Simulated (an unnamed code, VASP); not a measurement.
# ZnSe (Stilleite) in two plane-wave programs

Aim: how closely do two programs agree when they are given the same cell, functional and k mesh? The cell is taken from a series of runs on this material, whose earlier steps may have relaxed, scaled, displaced or heated it; both programs get it as it stands.

Method: plane waves, with VASP 6.6.1 beside it; PBE, in the unnamed code.

### 1. The structure

It takes space group R3m (No. 160, trigonal). Conventional cell: a = 3.973 Å, b = 3.973 Å, c = 10.053 Å, α = 90.00°, β = 90.00°, γ = 120.00°. Nearest to Zn lie 4 Se at 2.45 to 2.48 Å. Nearest to Se lie 4 Zn at 2.45 to 2.48 Å. Farther neighbours and most contacts between anions are not listed.

Coordinates:

```cif
data_structure
_symmetry_space_group_name_H-M 'P 1'
_symmetry_Int_Tables_number 1
_cell_length_a 4.0606
_cell_length_b 4.0606
_cell_length_c 4.0606
_cell_angle_alpha 58.569
_cell_angle_beta 58.569
_cell_angle_gamma 58.569
_cell_volume 45.80
loop_
_atom_site_label
_atom_site_type_symbol
_atom_site_fract_x
_atom_site_fract_y
_atom_site_fract_z
_atom_site_occupancy
Zn1 Zn 0.99817 0.99817 0.99817 1
Se2 Se 0.75183 0.75183 0.75183 1
```

### 2. VASP: zone-centre phonons, PBE

Second derivatives magnify differences that forces hide, and they need a tight electronic threshold.

Lines of VASP's logs that name or quote its potential files are left out.

The input, INCAR:

```
SYSTEM = ZnSe
PREC = Accurate
ENCUT = 500
EDIFF = 1E-08
NELM = 120
ISMEAR = 0
SIGMA = 0.01
LREAL = .FALSE.
ALGO = Normal
GGA = PE
NBANDS = 15
LORBIT = 11
LWAVE = .FALSE.
LCHARG = .FALSE.
ISIF = 2
IBRION = 8
LEPSILON = .TRUE.
LASPH = .TRUE.
GGA_COMPAT = .FALSE.
EFERMI = MIDGAP
KPAR = 2
```

The input, POSCAR:

```
ZnSe
1.0
    0.0619757132      2.8709639410      2.8709639410
    2.8709639410      0.0619757132      2.8709639410
    2.8709639410      2.8709639410      0.0619757132
Zn Se
1 1
Direct
    0.9981696396      0.9981696396      0.9981696396
    0.7518303604      0.7518303604      0.7518303604
```

The input, KPOINTS:

```
Automatic mesh
0
Gamma
12 12 12
0 0 0
```

The projector-augmented-wave data sets are Zn and Se (PBE family, release 64).

Started as:

```
> mpirun -np 2 vasp_std
```

Numbers of over 12 decimals in the logs are rounded to 6 here.

Output:

```text
[banner, memory and clock lines left out]
running    2 mpi-ranks, on    1 nodes
 distrk:  each k-point on    1 cores,    2 groups
 distr:  one band on    1 cores,    1 groups

 POSCAR found type information on POSCAR ZnSe
 POSCAR found :  2 types and       2 ions
 LDA part: xc-table for (Slater+PW92), standard interpolation
 POSCAR, INCAR and KPOINTS ok, starting setup
 FFT: planning ... GRIDC
 FFT: planning ... GRID_SOFT
 FFT: planning ... GRID
 WAVECAR not read
 entering main loop
       N       E                     dE             d eps       ncg     rms          rms(c)
DAV:   1     0.874467024005E+02    0.87447E+02   -0.86319E+03  5670   0.133E+03
DAV:   2    -0.780683341425E+00   -0.88227E+02   -0.83394E+02  6251   0.258E+02
DAV:   3    -0.626020166569E+01   -0.54795E+01   -0.54564E+01  6881   0.635E+01
DAV:   4    -0.630627104139E+01   -0.46069E-01   -0.46063E-01  6699   0.627E+00
DAV:   5    -0.630649288678E+01   -0.22185E-03   -0.22184E-03  7329   0.398E-01    0.470E+00
DAV:   6    -0.603512983774E+01    0.27136E+00   -0.56962E-01  8370   0.253E+01    0.359E+00
DAV:   7    -0.601648984913E+01    0.18640E-01   -0.16424E-01  6349   0.376E+00    0.152E+00
DAV:   8    -0.601636009243E+01    0.12976E-03   -0.45775E-03  7490   0.670E-01    0.449E-01
DAV:   9    -0.601660308615E+01   -0.24299E-03   -0.11010E-03  6643   0.261E-01    0.675E-02
DAV:  10    -0.601670299975E+01   -0.99914E-04   -0.16353E-04  6994   0.999E-02    0.195E-02
DAV:  11    -0.601670535110E+01   -0.23514E-05   -0.31362E-05  6321   0.443E-02    0.519E-03
DAV:  12    -0.601670655626E+01   -0.12052E-05   -0.38410E-06  7280   0.126E-02    0.349E-03
DAV:  13    -0.601670660073E+01   -0.44464E-07   -0.55976E-07  6447   0.623E-03    0.759E-04
DAV:  14    -0.601670665065E+01   -0.49923E-07   -0.64030E-08  7435   0.380E-03    0.584E-04
DAV:  15    -0.601670664041E+01    0.10240E-07   -0.11266E-08  5012   0.217E-03    0.893E-05
DAV:  16    -0.601670664599E+01   -0.55854E-08   -0.10168E-09  3360   0.320E-04
   1 F= -.60167066E+01 E0= -.60167066E+01  d E =0.000000E+00
 Linear response reoptimize wavefunctions to high precision
DAV:   1    -0.601670664935E+01   -0.33572E-08   -0.17701E-10  4340   0.147E-04
DAV:   2    -0.601670664936E+01   -0.75033E-11   -0.14007E-11  3094   0.352E-05
 Linear response G [H, r] |phi>, progress :
  Direction:   1
       N       E                     dE             d eps       ncg     rms
RMM:   1    -0.509948140576E+02   -0.50995E+02    0.17989E+02  9302   0.679E+01
RMM:   2    -0.525624943429E+02   -0.15677E+01   -0.86339E+00  9748   0.219E+01
RMM:   3    -0.527156159534E+02   -0.15312E+00   -0.32679E-01 10103   0.428E+00
RMM:   4    -0.527235603076E+02   -0.79444E-02   -0.27232E-02 10760   0.827E-01
RMM:   5    -0.527229648933E+02    0.59541E-03   -0.27140E-03 10805   0.204E-01
RMM:   6    -0.527229427059E+02    0.22187E-04   -0.10803E-03 11127   0.537E-02
RMM:   7    -0.527228597244E+02    0.82982E-04   -0.16784E-04 10951   0.165E-02
RMM:   8    -0.527228493110E+02    0.10413E-04    0.33698E-03  9458   0.547E-03
RMM:   9    -0.527228531706E+02   -0.38596E-05    0.31288E-03  8547   0.216E-03
RMM:  10    -0.527228477233E+02    0.54473E-05    0.32824E-03  7864   0.109E-03
RMM:  11    -0.527228527413E+02   -0.50180E-05    0.33888E-03  7004   0.738E-04
RMM:  12    -0.527228460991E+02    0.66422E-05    0.34448E-03  6336   0.638E-04
RMM:  13    -0.527228536226E+02   -0.75235E-05    0.33354E-03  5617   0.580E-04
RMM:  14    -0.527228458140E+02    0.78086E-05    0.34757E-03  5041   0.577E-04
RMM:  15    -0.527228547819E+02   -0.89679E-05    0.32579E-03  4636   0.565E-04
RMM:  16    -0.527228435815E+02    0.11200E-04    0.35627E-03  4301   0.568E-04
 Linear response G [H, r] |phi>, progress :
  Direction:   2
       N       E                     dE             d eps       ncg     rms
RMM:   1    -0.540522335176E+02   -0.54052E+02    0.13006E+02  9340   0.652E+01
RMM:   2    -0.568259992952E+02   -0.27738E+01   -0.81371E+00  9649   0.207E+01
RMM:   3    -0.569195444784E+02   -0.93545E-01   -0.24359E-01 10202   0.395E+00
RMM:   4    -0.569281555397E+02   -0.86111E-02   -0.25938E-02 10757   0.774E-01
RMM:   5    -0.569275541517E+02    0.60139E-03   -0.25301E-03 10774   0.192E-01
RMM:   6    -0.569275299367E+02    0.24215E-04   -0.78995E-04 11103   0.516E-02
RMM:   7    -0.569274540096E+02    0.75927E-04    0.98891E-05 10974   0.161E-02
RMM:   8    -0.569274557511E+02   -0.17416E-05   -0.29334E-05  9514   0.560E-03
RMM:   9    -0.569274567108E+02   -0.95966E-06   -0.67086E-04  8606   0.229E-03
RMM:  10    -0.569274587590E+02   -0.20482E-05   -0.90610E-04  7995   0.120E-03
RMM:  11    -0.569274556200E+02    0.31390E-05   -0.77591E-04  6984   0.835E-04
RMM:  12    -0.569274588795E+02   -0.32595E-05   -0.76036E-04  6326   0.708E-04
RMM:  13    -0.569274602744E+02   -0.13949E-05   -0.92553E-04  5796   0.669E-04
RMM:  14    -0.569274586653E+02    0.16091E-05   -0.88623E-04  5393   0.652E-04
[...]
RMM:   1    -0.808924189746E+00   -0.80892E+00   -0.32543E+00  8081   0.362E+00
RMM:   2    -0.872999588176E+00   -0.64075E-01   -0.13489E-02  9985   0.690E-01
RMM:   3    -0.873306315117E+00   -0.30673E-03   -0.41544E-04  9940   0.103E-01
RMM:   4    -0.873310617646E+00   -0.43025E-05   -0.41184E-05 10265   0.209E-02
RMM:   5    -0.873310742989E+00   -0.12534E-06   -0.51886E-06 10225   0.597E-03
[...]
RMM:   6    -0.874553841776E+00   -0.13131E-02   -0.57888E-05 23281   0.474E-02    0.208E-02
RMM:   7    -0.875617736485E+00   -0.10639E-02   -0.20323E-05 24389   0.261E-02    0.276E-03
RMM:   8    -0.875827846590E+00   -0.21011E-03   -0.30063E-06 25963   0.551E-03    0.120E-03
RMM:   9    -0.875818877787E+00    0.89688E-05   -0.10962E-06 25596   0.141E-03    0.325E-04
RMM:  10    -0.875824735537E+00   -0.58577E-05   -0.19556E-08 24968   0.533E-04    0.130E-04
RMM:  11    -0.875823662200E+00    0.10733E-05   -0.10750E-08 22691   0.210E-04    0.313E-05
RMM:  12    -0.875822831927E+00    0.83027E-06   -0.23602E-08 17941   0.785E-05    0.707E-06
 change of polarisation eV/A/(eV/A) component  1 :     1.610     0.302    -0.277
 dielectric tensor                  component  1 :     7.362     1.193    -1.093
 Linear response to external field, progress :
  Direction:   2
       N       E                     dE             d eps       ncg     rms          rms(c)
RMM:   1    -0.785255186781E+00   -0.78526E+00   -0.32065E+00 20238   0.355E+00
RMM:   2    -0.853280408144E+00   -0.68025E-01   -0.14107E-02 25135   0.688E-01    0.140E+00
RMM:   3    -0.824318691366E+00    0.28962E-01   -0.24856E-02 24412   0.848E-01    0.774E-01
RMM:   4    -0.856050718517E+00   -0.31732E-01   -0.30271E-02 25201   0.929E-01    0.165E-01
RMM:   5    -0.873241708404E+00   -0.17191E-01   -0.13271E-03 24493   0.225E-01    0.327E-02
RMM:   6    -0.874548227097E+00   -0.13065E-02   -0.20761E-05 23278   0.473E-02    0.207E-02
RMM:   7    -0.875615896852E+00   -0.10677E-02   -0.17861E-05 24395   0.261E-02    0.274E-03
RMM:   8    -0.875825700336E+00   -0.20980E-03   -0.73227E-07 25964   0.549E-03    0.120E-03
RMM:   9    -0.875816852382E+00    0.88480E-05   -0.12135E-07 25611   0.141E-03    0.323E-04
RMM:  10    -0.875822783653E+00   -0.59313E-05    0.17155E-07 24934   0.526E-04    0.130E-04
RMM:  11    -0.875821713001E+00    0.10707E-05    0.36596E-08 22712   0.211E-04    0.310E-05
RMM:  12    -0.875820881661E+00    0.83134E-06   -0.81825E-09 17911   0.779E-05    0.706E-06
 change of polarisation eV/A/(eV/A) component  2 :     0.198     1.610    -0.173
 dielectric tensor                  component  2 :     0.783     7.362    -0.684
 Linear response to external field, progress :
  Direction:   3
       N       E                     dE             d eps       ncg     rms          rms(c)
RMM:   1    -0.785854029778E+00   -0.78585E+00   -0.32125E+00 20225   0.355E+00
RMM:   2    -0.853294645737E+00   -0.67441E-01   -0.14213E-02 25131   0.688E-01    0.140E+00
RMM:   3    -0.824311089851E+00    0.28984E-01   -0.24749E-02 24404   0.848E-01    0.774E-01
RMM:   4    -0.856037466392E+00   -0.31726E-01   -0.30083E-02 25190   0.929E-01    0.165E-01
RMM:   5    -0.873231798906E+00   -0.17194E-01   -0.13239E-03 24473   0.225E-01    0.327E-02
RMM:   6    -0.874552507772E+00   -0.13207E-02   -0.49953E-05 23276   0.474E-02    0.208E-02
RMM:   7    -0.875616506203E+00   -0.10640E-02   -0.16713E-05 24380   0.261E-02    0.276E-03
RMM:   8    -0.875826682528E+00   -0.21018E-03   -0.16014E-06 25956   0.551E-03    0.120E-03
RMM:   9    -0.875817963210E+00    0.87193E-05   -0.66713E-07 25581   0.141E-03    0.325E-04
RMM:  10    -0.875823838724E+00   -0.58755E-05    0.37753E-08 24955   0.531E-04    0.130E-04
RMM:  11    -0.875822780071E+00    0.10587E-05   -0.91798E-09 22710   0.210E-04    0.313E-05
RMM:  12    -0.875821948427E+00    0.83164E-06   -0.24298E-08 17913   0.784E-05    0.708E-06
 change of polarisation eV/A/(eV/A) component  3 :     0.301    -0.276     1.610
 dielectric tensor                  component  3 :     1.190    -1.090     7.362
 Linear response DOF=           2
 Linear response progress:
  Degree of freedom:   1/  2
       N       E                     dE             d eps       ncg     rms          rms(c)
RMM:   1    -0.211677084744E+00   -0.21168E+00   -0.14607E-02 19976   0.197E+00
RMM:   2    -0.210100186825E+00    0.15769E-02   -0.22891E-03 22780   0.347E-01    0.822E-02
RMM:   3    -0.209803577165E+00    0.29661E-03   -0.27194E-05 25811   0.436E-02    0.499E-02
RMM:   4    -0.209400243933E+00    0.40333E-03   -0.19046E-05 26407   0.310E-02    0.256E-03
RMM:   5    -0.209409104789E+00   -0.88609E-05    0.24531E-08 27607   0.433E-03    0.944E-04
RMM:   6    -0.209406534968E+00    0.25698E-05   -0.16728E-07 27583   0.175E-03    0.405E-04
RMM:   7    -0.209405071592E+00    0.14634E-05    0.12177E-08 26967   0.588E-04    0.903E-05
RMM:   8    -0.209405214914E+00   -0.14332E-06   -0.57229E-09 28260   0.161E-04    0.246E-05
RMM:   9    -0.209405303384E+00   -0.88471E-07    0.53274E-10 27575   0.627E-05    0.512E-06
RMM:  10    -0.209405303780E+00   -0.39539E-09   -0.15296E-09 26870   0.124E-05    0.364E-06
 first order change of Fermi-energy  -0.29648E+00
 force on displaced ion       1 direction 1 :  -5.545   0.089   0.089
 Born effective charge ion    1 direction 1 :   2.067   0.037   0.037
 Linear response progress:
  Degree of freedom:   2/  2
       N       E                     dE             d eps       ncg     rms          rms(c)
RMM:   1    -0.823605071556E-01   -0.82361E-01    0.10727E-01 34451   0.169E+00
RMM:   2    -0.819054661381E-01    0.45504E-03   -0.29585E-03 22469   0.463E-01    0.113E-01
RMM:   3    -0.821568505624E-01   -0.25138E-03   -0.13458E-04 25071   0.919E-02    0.631E-02
RMM:   4    -0.825910277280E-01   -0.43418E-03   -0.37084E-05 25277   0.451E-02    0.780E-03
RMM:   5    -0.826129251988E-01   -0.21897E-04   -0.75650E-07 25362   0.853E-03    0.426E-03
RMM:   6    -0.826035641389E-01    0.93611E-05   -0.25325E-08 25232   0.236E-03    0.158E-03
RMM:   7    -0.826017449546E-01    0.18192E-05   -0.50954E-08 24727   0.101E-03    0.192E-04
RMM:   8    -0.826038555267E-01   -0.21106E-05    0.10534E-08 25564   0.246E-04    0.550E-05
RMM:   9    -0.826039356507E-01   -0.80124E-07    0.19204E-09 24739   0.122E-04    0.146E-05
RMM:  10    -0.826037805832E-01    0.15507E-06    0.20802E-09 26508   0.255E-05    0.778E-06
RMM:  11    -0.826038127087E-01   -0.32126E-07    0.10888E-09 23397   0.111E-05    0.279E-06
RMM:  12    -0.826038230073E-01   -0.10299E-07    0.15238E-09 22624   0.482E-06    0.750E-07
RMM:  13    -0.826038232989E-01   -0.29161E-09    0.62401E-10 15285   0.226E-06    0.162E-07
 first order change of Fermi-energy   0.29697E+00
 force on displaced ion       2 direction 1 :  -5.567   0.094   0.094
 Born effective charge ion    2 direction 1 :  -2.072  -0.036  -0.036
 Born effective charges drift removed
 Linear response finished
```

From OUTCAR (step 2):

```text
ion  position               nearest neighbor table
   1  0.998  0.998  0.998-   2 2.45   2 2.45   2 2.45   2 2.48
   2  0.752  0.752  0.752-   1 2.45   1 2.45   1 2.45   1 2.48

  LATTYP: Found a trigonal (rhomboedric) cell.
 ALAT       =     4.0606291249
 COS(alpha) =     0.5214655728

 Subroutine GETGRP returns: Found  6 space group operations
 (whereof  6 operations were pure point group operations)

The static configuration has the point symmetry C_3v.

 Found    189 irreducible k-points:

   k-points           NKPTS =    189   k-points in BZ     NKDIM =    189   number of bands    NBANDS=     15

   dimension x,y,z NGX =    30 NGY =   30 NGZ =   30
   dimension x,y,z NGXF=    60 NGYF=   60 NGZF=   60

   ENCUT  =  500.0 eV  36.75 Ry    6.06 a.u.   7.40  7.40  7.40*2*pi/ulx,y,z

   NELECT =      18.0000    total number of electrons

 k-points in reciprocal lattice and weights: Automatic mesh
   0.00000000  0.00000000  0.00000000       0.001
   0.08333333 -0.00000000 -0.00000000       0.003
   0.16666667  0.00000000  0.00000000       0.003
   0.25000000  0.00000000  0.00000000       0.003
   0.33333333  0.00000000 -0.00000000       0.003
   0.41666667  0.00000000 -0.00000000       0.003
   0.50000000  0.00000000  0.00000000       0.002
   0.08333333  0.08333333 -0.00000000       0.003
   0.16666667  0.08333333 -0.00000000       0.007
[...]
-0.41666667  0.50000000  0.41666667       0.003
   0.50000000  0.50000000  0.50000000       0.001

 average (electrostatic) potential at core
       1 -37.1324       2 -56.0097

  Total        0.5491920      0.5491920      0.5491920     -0.2426463     -0.2426463     -0.2426463
  in kB       19.2138655     19.2138655     19.2138655     -8.4891502     -8.4891502     -8.4891502
  external PRESSURE =      19.2138655 kB  Pullay stress =       0.0000000 kB

  energy-cutoff  :      500.00
  volume of cell :       45.80
      direct lattice vectors                 reciprocal lattice vectors
     0.061975713  2.870963941  2.870963941    -0.179900768  0.176099300  0.176099300
     2.870963941  0.061975713  2.870963941     0.176099300 -0.179900768  0.176099300
     2.870963941  2.870963941  0.061975713     0.176099300  0.176099300 -0.179900768

 POSITION                                       TOTAL-FORCE (eV/Angst)
 -----------------------------------------------------------------------------------
      5.79328      5.79328      5.79328        -0.001071     -0.001071     -0.001071
      4.36355      4.36355      4.36355         0.001071      0.001071      0.001071
 -----------------------------------------------------------------------------------
    total drift:                                0.000426      0.000426      0.000426

 MACROSCOPIC STATIC DIELECTRIC TENSOR (including local field effects in DFT)
 ------------------------------------------------------
           7.361579     0.049934     0.049934
           0.049934     7.361579     0.049934
           0.049934     0.049934     7.361579
 ------------------------------------------------------

 PIEZOELECTRIC TENSOR (including local field effects)  for field in x, y, z        (C/m^2)
          XX          YY          ZZ          XY          YZ          ZX
  --------------------------------------------------------------------------------
  x    -0.03892     0.02740     0.02740     0.00020     0.70861     0.00020
  y     0.02740    -0.03892     0.02740     0.00020     0.00020     0.70861
  z     0.02740     0.02740    -0.03892     0.70861     0.00020     0.00020

 BORN EFFECTIVE CHARGES (including local field effects) (in |e|, cummulative output)
 ---------------------------------------------------------------------------------
 ion    1
    1     2.06954     0.03622     0.03622
    2     0.03622     2.06954     0.03622
    3     0.03622     0.03622     2.06954
 ion    2
    1    -2.06954    -0.03622    -0.03622
    2    -0.03622    -2.06954    -0.03622
    3    -0.03622    -0.03622    -2.06954

 Eigenvectors and eigenvalues of the dynamical matrix
 ----------------------------------------------------

   1 f  =    6.211230 THz    39.026308 2PiTHz  207.184324 cm-1    25.687571 meV
             X         Y         Z           dx          dy          dz
      5.793280  5.793280  5.793280     0.559494   -0.475017   -0.084477
      4.363551  4.363551  4.363551    -0.510379    0.433318    0.077061

   2 f  =    6.211230 THz    39.026308 2PiTHz  207.184324 cm-1    25.687571 meV
             X         Y         Z           dx          dy          dz
      5.793280  5.793280  5.793280    -0.225478   -0.371797    0.597275
      4.363551  4.363551  4.363551     0.205685    0.339159   -0.544844

   3 f  =    6.058324 THz    38.065570 2PiTHz  202.083921 cm-1    25.055202 meV
             X         Y         Z           dx          dy          dz
      5.793280  5.793280  5.793280     0.426775    0.426775    0.426775
      4.363551  4.363551  4.363551    -0.388840   -0.388840   -0.388840

   4 f/i=    0.003609 THz     0.022679 2PiTHz    0.120398 cm-1     0.014927 meV
             X         Y         Z           dx          dy          dz
      5.793280  5.793280  5.793280     0.388840    0.388840    0.388840
      4.363551  4.363551  4.363551     0.426775    0.426775    0.426775

   5 f/i=    0.007445 THz     0.046777 2PiTHz    0.248334 cm-1     0.030789 meV
             X         Y         Z           dx          dy          dz
      5.793280  5.793280  5.793280    -0.518349    0.419113    0.099236
      4.363551  4.363551  4.363551    -0.568231    0.459445    0.108786

   6 f/i=    0.007445 THz     0.046777 2PiTHz    0.248334 cm-1     0.030789 meV
             X         Y         Z           dx          dy          dz
      5.793280  5.793280  5.793280    -0.184681   -0.356563    0.541244
      4.363551  4.363551  4.363551    -0.202453   -0.390876    0.593329

 MACROSCOPIC STATIC DIELECTRIC TENSOR IONIC CONTRIBUTION
 ------------------------------------------------------
           3.053340     0.160641     0.160641
           0.160641     3.053340     0.160641
           0.160641     0.160641     3.053340
 ------------------------------------------------------

 ELASTIC MODULI CONTR FROM IONIC RELAXATION (kBar)
 Direction    XX          YY          ZZ          XY          YZ          ZX
 --------------------------------------------------------------------------------
 XX          -2.7318     -2.6520     -2.6520     10.4234     14.5383     10.6235
 YY          -2.6520     -2.7318     -2.6520     10.6235     10.4234     14.5383
 ZZ          -2.6520     -2.6520     -2.7318     14.5383     10.6235     10.4234
 XY          10.4234     10.6235     14.5383   -187.4949     14.9573     14.9573
 YZ          14.5383     10.4234     10.6235     14.9573   -187.4949     14.9573
 ZX          10.6235     14.5383     10.4234     14.9573     14.9573   -187.4949
 --------------------------------------------------------------------------------

 PIEZOELECTRIC TENSOR IONIC CONTR  for field in x, y, z        (C/m^2)
          XX          YY          ZZ          XY          YZ          ZX
  --------------------------------------------------------------------------------
  x     0.06118     0.04689     0.04689     0.02901    -0.70834    -0.00685
  y     0.04689     0.06118     0.04689    -0.00685     0.02901    -0.70834
  z     0.04689     0.04689     0.06118    -0.70834    -0.00685     0.02901
```

The dielectric response converges more slowly with the mesh than energies do, so tensor and charges may still move on a finer one.

(Part 1 of 2 ends here.)

[Lines on the potential files, build, host, timing and source positions are cut from VASP's logs without a mark.]

[Logs are printed without paths, hosts, clocks, repeated set-up lines and the standing remarks that a program may print on its own settings, such as how far it seeks lower states.]

[Hosts, paths, dates, database ids (printed as entryN), source tags and the programs' standing remarks are cut or masked in the printed files.]

[VASP runs that did not converge can be left out without a line of their own.]
